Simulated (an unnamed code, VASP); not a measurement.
# TePb: VASP beside the unnamed code, part 2 of 2

One calculation is typed for both programs; each brings its own data sets. How far apart do they land? The structure shown is the end of the unnamed-code relaxation below.

VASP 6.6.1 and the unnamed code.

So far. Step 3 (VASP: single point, LDA, pair 1): The run ends at a pressure of -0.11 GPa.

## 6. VASP: single point, LDA, pair 2

Level of this step: LDA; plane waves and PAW (Te, Pb_d) (VASP).

The same cell, functional (in two slightly different forms), mesh and smearing now go to VASP, with its own data sets.

INCAR reads:

```
SYSTEM = TePb
PREC = Accurate
ENCUT = 500
EDIFF = 1E-06
NELM = 120
ISMEAR = 0
SIGMA = 0.02
LREAL = .FALSE.
ALGO = Normal
GGA = PW92
NBANDS = 16
LORBIT = 11
LWAVE = .FALSE.
LCHARG = .FALSE.
ISIF = 2
LASPH = .TRUE.
GGA_COMPAT = .FALSE.
EFERMI = MIDGAP
KPAR = 2
```

POSCAR reads:

```
TePb
1.0
    0.0516767639      3.2022516870      3.1891528036
    3.2022516870      0.0516767639      3.1891528036
    3.2539284508      3.2539284508     -0.0000000001
Te Pb
1 1
Direct
    0.5000000000      0.5000000000      0.5000000000
    0.0000000000      0.0000000000      0.0000000000
```

KPOINTS reads:

```
Automatic mesh
0
Gamma
20 20 20
0 0 0
```

Potentials, in the order of the species: Te and Pb_d (LDA family, release 64).

On the command line:

```sh
> mpirun -np 2 vasp_std
```

Numbers of over 12 decimals in the logs are rounded to 6 here.

Output:

```text
[banner, memory and clock lines left out]
running    2 mpi-ranks, on    1 nodes
[...]
[... a notice as in an earlier step ...]

 LDA part: xc-table for (Slater(with rela. corr.)+PW92), standard interpolation
 POSCAR, INCAR and KPOINTS ok, starting setup
[...]
entering main loop
       N       E                     dE             d eps       ncg     rms          rms(c)
DAV:   1     0.147349553244E+03    0.14735E+03   -0.90647E+03 37376   0.118E+03
DAV:   2     0.789357830418E+00   -0.14656E+03   -0.14277E+03 40176   0.305E+02
DAV:   3    -0.863859337367E+01   -0.94280E+01   -0.93809E+01 48424   0.827E+01
DAV:   4    -0.887343777936E+01   -0.23484E+00   -0.23480E+00 48688   0.155E+01
[...]
DAV:  10    -0.876315520373E+01    0.32044E-05   -0.56916E-05 47952   0.581E-02    0.227E-02
DAV:  11    -0.876315635977E+01   -0.11560E-05   -0.99477E-06 51640   0.176E-02    0.697E-03
DAV:  12    -0.876315642576E+01   -0.65989E-07   -0.61244E-07 29784   0.997E-03
   1 F= -.87631564E+01 E0= -.87631564E+01  d E =-.382101E-47
```

OUTCAR, selected parts (step 6):

```text
  Total       -0.1837756     -0.1837756      0.0265050     -0.2082997      0.0000000      0.0000000
  in kB       -4.5029302     -4.5029302      0.6494333     -5.1038295      0.0000000      0.0000000
  external PRESSURE =      -2.7854757 kB  Pullay stress =       0.0000000 kB

 POSITION                                       TOTAL-FORCE (eV/Angst)
 -----------------------------------------------------------------------------------
      3.25393      3.25393      3.18915        -0.000000      0.000000      0.000000
      0.00000      0.00000      0.00000         0.000000     -0.000000     -0.000000
 -----------------------------------------------------------------------------------
    total drift:                               -0.000000      0.000000      0.000000

  FREE ENERGIE OF THE ION-ELECTRON SYSTEM (eV)
  ---------------------------------------------------
  free  energy   TOTEN  =        -8.7631564258 eV

  energy  without entropy=       -8.7631564258  energy(sigma->0) =       -8.76315643

[... 1 part as in an earlier step ...]

[... 2 further parts left out ...]
[key lines of the parts left out:]
E-fermi :   6.1106
```

The run ends at a pressure of -0.28 GPa.

## 7. Side by side

What differs besides the data sets and the points named for the pairs above, as far as they apply: the data sets hold 30 valence electrons in the unnamed code (on its PAW soft_1 files) and 20 in VASP. Total energies have different zeros and are not compared.

Compared:

```
              quantity  unnamed  VASP  difference
        pressure (GPa)   -0.34  -0.28       -0.06
gap on the k mesh (eV)   0.415  0.394      +0.021
```

A gap on the mesh is an upper bound, since the band edges may lie between its points; neither run holds spin-orbit coupling, which can move the band edges of a compound of Pb.

## 8. The unnamed code: relaxation, LDA

This run makes the geometry at which the two programs are then compared. The cell compared in this pair holds 65.61 Å³, against 65.39 Å³ for the pair before.

The structure compared here is the end of the unnamed-code relaxation.

input.yaml reads:

```yaml
crystal:
  lattice:
    - [0.0676273936, 3.2182023166, 3.1891528036]
    - [3.2182023166, 0.0676273936, 3.1891528036]
    - [3.2858297101, 3.2858297101, -1.0e-10]
  atoms:
    - { symbol: Te, position: [0.5, 0.5, 0.5] }
    - { symbol: Pb, position: [0.0, 0.0, 0.0] }
  conventional_axes: [[0, 0, 1], [1, -1, 0], [1, 1, -1]]
kpoints:
  mp_grid: { grid: [20, 20, 20] }
hamiltonian:
  xc: lda
  pseudopotentials: { kind: paw, paw: { folder: soft_1 }, xc_functional: pbe }
scf:
  occupations: { method: gaussian, width: 0.02 }
output:
  forces: true
  stress: true
  eigenvalues: true
relax:
  adjacent_minimum: "off"
  f_tol: 0.001
  max_steps: 60
  cell: { stress_tol: 0.01, fix: [a, angles] }
```

On the command line:

```sh
> dft run input.yaml --threads 4 --pin off --max-ram 10240MiB --backend cpu --events-out ev --progress --plain --runs-dir out
```

Output:

```text
[...]
Crystal: 2 atoms, lattice volume = 66.030 Å³
Basis set: ecut = 420 eV, 1295 PW (Γ)
Bands: 19, of which v1, the nominal top of the filled ones, is band 15 counted from 1 (14 counted from 0)
Symmetry: 8 space group operations
[...]
k-points: 1166 of 8000
[...]
k-point 1165: bands = [... 11 lower, 1.3938, 4.1641, 5.6985, 6.1763, 12.0721, 14.2905, 14.4552, 15.7033]
--- Relaxed structure (3 steps of the walk, 3 accepted, 1 SCFs on fresh bases) ---
[...]
cell:  # Å, volume = 65.6143 Å³
    - [0.077208, 3.208622, 3.188472]
    - [3.208622, 0.077208, 3.188472]
    - [3.2858297101, 3.2858297101, -1.015158743330056e-10]
  atoms:
    - { symbol: Te, position: [0.5, 0.5, 0.500000] }
    - { symbol: Pb, position: [0, 0, 0] }
[key lines of the parts left out:]
SCF converged after 9 iterations
Free energy (F): -18432.122577 eV
Fermi energy:    9.150025 eV
P = ⅓ Tr σ = -0.5113 GPa (-5.113 kbar)
```

The job ended after 1.7 min (4 threads of Arm Neoverse V1, shared host; peak memory 1.4 GiB).

## 9. VASP: single point, LDA, pair 3

The same cell, functional (in two slightly different forms), mesh and smearing now go to VASP, with its own data sets.

INCAR is that of step 6.

POSCAR reads:

```
TePb
1.0
    0.0772076763      3.2086220339      3.1884723984
    3.2086220339      0.0772076763      3.1884723984
    3.2858297101      3.2858297101     -0.0000000001
Te Pb
1 1
Direct
    0.5000000000      0.5000000000      0.5000000000
    1.0000000000      0.0000000000      0.0000000000
```

KPOINTS is that of step 6.

On the command line:

```sh
> mpirun -np 2 vasp_std
```

Output:

```text
[... set-up lines as in an earlier step ...]
 entering main loop
       N       E                     dE             d eps       ncg     rms          rms(c)
DAV:   1     0.147596100286E+03    0.14760E+03   -0.90375E+03 37400   0.117E+03
DAV:   2     0.801398516317E+00   -0.14679E+03   -0.14308E+03 40344   0.304E+02
DAV:   3    -0.863598891019E+01   -0.94374E+01   -0.93944E+01 48528   0.825E+01
DAV:   4    -0.887081437453E+01   -0.23483E+00   -0.23478E+00 48640   0.155E+01
[...]
DAV:  10    -0.875822729422E+01    0.37233E-05   -0.60289E-05 48096   0.602E-02    0.228E-02
DAV:  11    -0.875822842916E+01   -0.11349E-05   -0.10469E-05 52136   0.181E-02    0.699E-03
DAV:  12    -0.875822849514E+01   -0.65982E-07   -0.63355E-07 29880   0.101E-02
   1 F= -.87582285E+01 E0= -.87582285E+01  d E =-.122978E-30
```

OUTCAR, selected parts (step 9):

```text
  Total       -0.2883722     -0.2883722      0.0261224     -0.3119121      0.0000000      0.0000000
  in kB       -7.0415081     -7.0415081      0.6378607     -7.6163089      0.0000000      0.0000000
  external PRESSURE =      -4.4817185 kB  Pullay stress =       0.0000000 kB

 POSITION                                       TOTAL-FORCE (eV/Angst)
 -----------------------------------------------------------------------------------
      3.28583      3.28583      3.18847        -0.000000      0.000000     -0.000000
      0.00000      0.00000      0.00000         0.000000     -0.000000      0.000000
 -----------------------------------------------------------------------------------
    total drift:                               -0.000000      0.000000      0.000000

  FREE ENERGIE OF THE ION-ELECTRON SYSTEM (eV)
  ---------------------------------------------------
  free  energy   TOTEN  =        -8.7582284951 eV

  energy  without entropy=       -8.7582284951  energy(sigma->0) =       -8.75822850

[... 1 part as in an earlier step ...]

[... 2 further parts left out ...]
[key lines of the parts left out:]
E-fermi :   6.0544
```

The run ends at a pressure of -0.45 GPa.

## 10. Differences

What differs besides the data sets and the points named for the pairs above, as far as they apply: the data sets hold 30 valence electrons in the unnamed code (on its PAW soft_1 files) and 20 in VASP. Total energies have different zeros and are not compared.

The two programs side by side:

```csv
quantity,unnamed code,VASP,difference
pressure (GPa),-0.51,-0.45,-0.06
gap on the k mesh (eV),0.329,0.307,+0.022
```

A gap on the mesh is an upper bound, since the band edges may lie between its points; neither run holds spin-orbit coupling, which can move the band edges of a compound of Pb.

## 11. What came out

| Property | Result |
| --- | --- |
| difference in gap on the k mesh (single point, LDA, pair 1) | 0.020 eV |
| difference in gap on the k mesh (single point, LDA, pair 2) | 0.021 eV |
| difference in gap on the k mesh (single point, LDA, pair 3) | 0.022 eV |

The difference in gap on the k mesh is 0.022 eV (single point, LDA, pair 3), within the 0.08 eV picked in this series as the mark of a large difference. The data sets hold unlike numbers of valence electrons (30 in the unnamed code and 20 in VASP), so part of the differences may come from the potentials. How closely two codes agree says nothing of how well the functional describes the real material.

[Lines on the potential files, build, host, timing and source positions are cut from VASP's logs without a mark.]

[Logs are printed without paths, hosts, clocks, repeated set-up lines and the standing remarks that a program may print on its own settings, such as how far it seeks lower states.]

[Hosts, paths, dates, database ids (printed as entryN), source tags and the programs' standing remarks are cut or masked in the printed files.]

[VASP runs that did not converge can be left out without a line of their own.]
